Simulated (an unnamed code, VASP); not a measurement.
# WS2 (Tungstenite): VASP beside the unnamed code, part 2 of 2

Aim: how closely do two programs agree when they are given the same cell, functional and k mesh? The cell is taken from a series of runs on this material, whose earlier steps may have relaxed, scaled, displaced or heated it; both programs get it as it stands.

VASP 6.6.1 and the unnamed code.

So far. Step 3 (VASP: single point, PBE, pair 1): The run ends at a pressure of 2.64 GPa, with forces up to 0.054 eV/Å.

## 6. VASP: single point, PBE, pair 2

Level of this step: PBE, no spin polarisation; plane waves and PAW (W, S) (VASP).

A single point takes one fixed geometry, so differences don't come from the geometry; what else differs is listed under the comparison. The cell compared in this pair holds 101.86 Å³, against 108.23 Å³ for the pair before.

File INCAR:

```
SYSTEM = WS2
PREC = Accurate
ENCUT = 600
EDIFF = 1E-06
NELM = 120
ISMEAR = -1
SIGMA = 0.02
LREAL = .FALSE.
ALGO = Normal
GGA = PE
NBANDS = 24
LASPH = .TRUE.
LORBIT = 11
LWAVE = .FALSE.
LCHARG = .FALSE.
ISIF = 2
GGA_COMPAT = .FALSE.
EFERMI = MIDGAP
KPAR = 2
```

File POSCAR:

```
WS2
1.0
    3.0270720000      0.0000000000      0.0000000000
   -1.5135360000      2.7307513032      0.0000000000
    0.0000000000      0.0000000000     12.3230000000
W S
2 4
Direct
    0.3329207520      0.6658415038      0.2500000000
    0.6670792482      0.3341584964      0.7500000000
    0.3361982849      0.6723965696      0.6202536973
    0.6638017154      0.3276034306      0.1202536973
    0.3361982849      0.6723965696      0.8797463027
    0.6638017154      0.3276034306      0.3797463027
```

File KPOINTS:

```
Automatic mesh
0
Gamma
12 12 2
0 0 0
```

Potentials, in the order of the species: W and S (PBE family, release 64).

The run is started by

```
$ mpirun -np 2 vasp_std
```

Numbers of over 12 decimals in the logs are rounded to 6 here.

What it wrote:

```text
[... set-up lines as in an earlier step ...]
 entering main loop
       N       E                     dE             d eps       ncg     rms          rms(c)
DAV:   1     0.213622352288E+03    0.21362E+03   -0.17965E+04  4128   0.151E+03
DAV:   2    -0.319194772711E+02   -0.24554E+03   -0.23560E+03  5552   0.312E+02
DAV:   3    -0.493650842531E+02   -0.17446E+02   -0.17225E+02  5592   0.770E+01
DAV:   4    -0.497362286037E+02   -0.37114E+00   -0.37017E+00  5520   0.126E+01
[...]
DAV:  12    -0.470881779295E+02   -0.89554E-05   -0.40926E-04  5744   0.131E-01    0.614E-02
DAV:  13    -0.470881871274E+02   -0.91979E-05   -0.27236E-05  5632   0.329E-02    0.151E-02
DAV:  14    -0.470881864734E+02    0.65400E-06   -0.28651E-06  4544   0.909E-03
   1 F= -.47088186E+02 E0= -.47088186E+02  d E =-.190066E-12
```

Parts of OUTCAR (step 6):

```text
  Total        9.7947016      3.6146035      2.2529775      0.0000000      0.0000000      0.0000000
  in kB      154.0566478     56.8525428     35.4361142      0.0000000      0.0000000      0.0000000
  external PRESSURE =      82.1151016 kB  Pullay stress =       0.0000000 kB

 POSITION                                       TOTAL-FORCE (eV/Angst)
 -----------------------------------------------------------------------------------
      0.00000      1.81825      3.08075         0.000000      0.003934      0.000000
      1.51354      0.91250      9.24225        -0.000000     -0.003934      0.000000
      0.00000      1.83615      7.64339         0.000000      0.002038      0.047103
      1.51354      0.89460      1.48189        -0.000000     -0.002038      0.047103
      0.00000      1.83615     10.84111         0.000000      0.002038     -0.047103
      1.51354      0.89460      4.67961        -0.000000     -0.002038     -0.047103
 -----------------------------------------------------------------------------------
    total drift:                               -0.000001      0.000000     -0.000000

  FREE ENERGIE OF THE ION-ELECTRON SYSTEM (eV)
  ---------------------------------------------------
  free  energy   TOTEN  =       -47.0881864734 eV

  energy  without entropy=      -47.0881864734  energy(sigma->0) =      -47.08818647

[... 3 further parts left out ...]
[key lines of the parts left out:]
E-fermi :   7.1664
```

The run ends at a pressure of 8.21 GPa, with forces up to 0.047 eV/Å.

## 7. The unnamed code: single point, PBE, pair 2

The same cell, functional, mesh and smearing now go to the unnamed code, which takes its cutoff from its data sets.

The cell is taken from a series of runs on this material, whose earlier steps may have relaxed, scaled, displaced or heated it; both programs get it as it stands.

File input.yaml:

```yaml
crystal:
  lattice:
    - [3.027072, 0.0, 0.0]
    - [-1.513536, 2.7307513032, 0.0]
    - [0.0, 0.0, 12.323]
  atoms:
    - { symbol: W, position: [0.3329207519, 0.6658415037, 0.25] }
    - { symbol: W, position: [0.6670792481, 0.3341584963, 0.75] }
    - { symbol: S, position: [0.3361982848, 0.6723965695, 0.6202536973] }
    - { symbol: S, position: [0.6638017152, 0.3276034305, 0.1202536973] }
    - { symbol: S, position: [0.3361982848, 0.6723965695, 0.8797463027] }
    - { symbol: S, position: [0.6638017152, 0.3276034305, 0.3797463027] }
kpoints:
  mp_grid: { grid: [12, 12, 2] }
  band_path:
    path:
      - [0.0, 0.0, 0.0]
      - [0.5, 0.0, 0.0]
      - [0.33333333, 0.33333333, 0.0]
      - [0.0, 0.0, 0.5]
      - [0.5, 0.0, 0.5]
      - [0.33333333, 0.33333333, 0.5]
      - [0.1666666667, 0.1666666667, 0.0]
    npoints: 1
hamiltonian:
  xc: pbe
  pseudopotentials: { kind: paw, paw: { folder: soft_1 } }
scf:
  occupations: { method: fermi_dirac, width: 0.02 }
  n_extra_bands: 6
output:
  eigenvalues: true
  forces: true
  stress: true
```

The run is started by

```
$ dft run input.yaml --threads 4 --pin off --max-ram 138240MiB --backend cuda --events-out ev --progress --plain --runs-dir out --devices 1 --max-vram 26GiB
```

What it wrote:

```text
[...]
GPUs: using 1 of 1 available (devices: 1).
[...]
GPU FFT provider: cuFFT
GPU libraries: cuBLAS 13.8.2, cuFFT 12.4.0, cuSOLVER 12.3.4
Crystal: 6 atoms, lattice volume = 101.864 Å³
Basis set: ecut = 420 eV, 1985 PW (Γ), exchange–correlation on 48×48×180 points (8 copies of the dense FFT grid, shifted against one another)
[...]
k-point 0: bands = [... 22 lower, 10.6127, 10.7355, 10.8193, 12.2156, 14.5851, 14.7455, 14.7634, 14.8069, ... 2 higher]
  k-point 1: bands = [... 22 lower, 10.5858, 10.5858, 11.8653, 11.8653, 14.6642, 14.6642, 14.7857, 14.7857, ... 2 higher]
  k-point 2: bands = [... 22 lower, 10.4330, 10.8447, 10.9411, 11.9815, 14.4121, 14.5027, 14.6941, 14.7530, ... 2 higher]
  k-point 85: bands = [... 22 lower, 9.6888, 9.6888, 11.0520, 11.0520, 14.1313, 14.1313, 15.1371, 15.1371, ... 2 higher]
[key lines of the parts left out:]
SCF converged after 9 iterations
Free energy (F): -24384.680715 eV
Fermi energy:    12.692445 eV
P = ⅓ Tr σ = 8.8369 GPa (88.369 kbar)
```

Elapsed: 5.7 s, on 1 × NVIDIA H100 80GB HBM3 (shared by up to 3 runs) with 4 threads of AMD EPYC 7R13 (Zen 3), shared host; peak memory 0.96 GiB.

## 8. Comparison

What differs besides the data sets and the points named for the pairs above, as far as they apply: the data sets hold 52 valence electrons in the unnamed code (on its PAW soft_1 files) and 36 in VASP. Total energies have different zeros and are not compared.

Compared:

```tsv
quantity	unnamed code	VASP	difference
pressure (GPa)	8.84	8.21	+0.63
gap on the k mesh (eV)	0.973	0.997	-0.025
```

Forces (eV/Å; atoms numbered as in POSCAR):

```tsv
atom	unnamed code x, y, z	VASP x, y, z
W1	0.000, 0.001, 0.000	0.000, 0.004, 0.000
W2	0.000, -0.001, 0.000	0.000, -0.004, 0.000
S3	0.000, 0.001, 0.000	0.000, 0.002, 0.047
S4	0.000, -0.001, 0.000	0.000, -0.002, 0.047
S5	0.000, 0.001, 0.000	0.000, 0.002, -0.047
S6	0.000, -0.001, 0.000	0.000, -0.002, -0.047
```

The forces differ by 22 meV/Å r.m.s., where the r.m.s. force is 0.001 eV/Å in the unnamed code and 0.022 eV/Å in VASP: the atoms lie near their places of rest in the unnamed code, so a percentage would say little (all taken over all components). A gap on the mesh is an upper bound, since the band edges may lie between its points; neither run holds spin-orbit coupling, which can move the band edges of a compound of W.

## 9. Summary of results

```
r.m.s. force difference (single point, PBE, pair 1) : 28 meV/Å
difference in pressure (single point, PBE, pair 1)  : 0.65 GPa
r.m.s. force difference (single point, PBE, pair 2) : 22 meV/Å
difference in pressure (single point, PBE, pair 2)  : 0.63 GPa
```

The r.m.s. force difference is 28 meV/Å (single point, PBE, pair 1), beyond the 12 meV/Å picked in this series as the mark of a large difference. The data sets hold unlike numbers of valence electrons (52 in the unnamed code and 36 in VASP), so part of the differences may come from the potentials. Single point, PBE, pair 1, VASP with the data sets W_sv and S and a cutoff of 500 eV: r.m.s. force difference goes from 28 to 0.99 meV/Å; the difference in pressure goes from 0.65 to 0.059 GPa; the difference in gap on the k mesh goes from -0.023 to -0.014 eV. What causes the difference of the single point, PBE, pair 2 pair stays open here. 1 further pair of this series is not shown here. How closely two codes agree says nothing of how well the functional describes the real material.

[Lines on the potential files, build, host, timing and source positions are cut from VASP's logs without a mark.]

[Logs are printed without paths, hosts, clocks, repeated set-up lines and the standing remarks that a program may print on its own settings, such as how far it seeks lower states.]

[Hosts, paths, dates, database ids (printed as entryN), source tags and the programs' standing remarks are cut or masked in the printed files.]

[VASP runs that did not converge can be left out without a line of their own.]
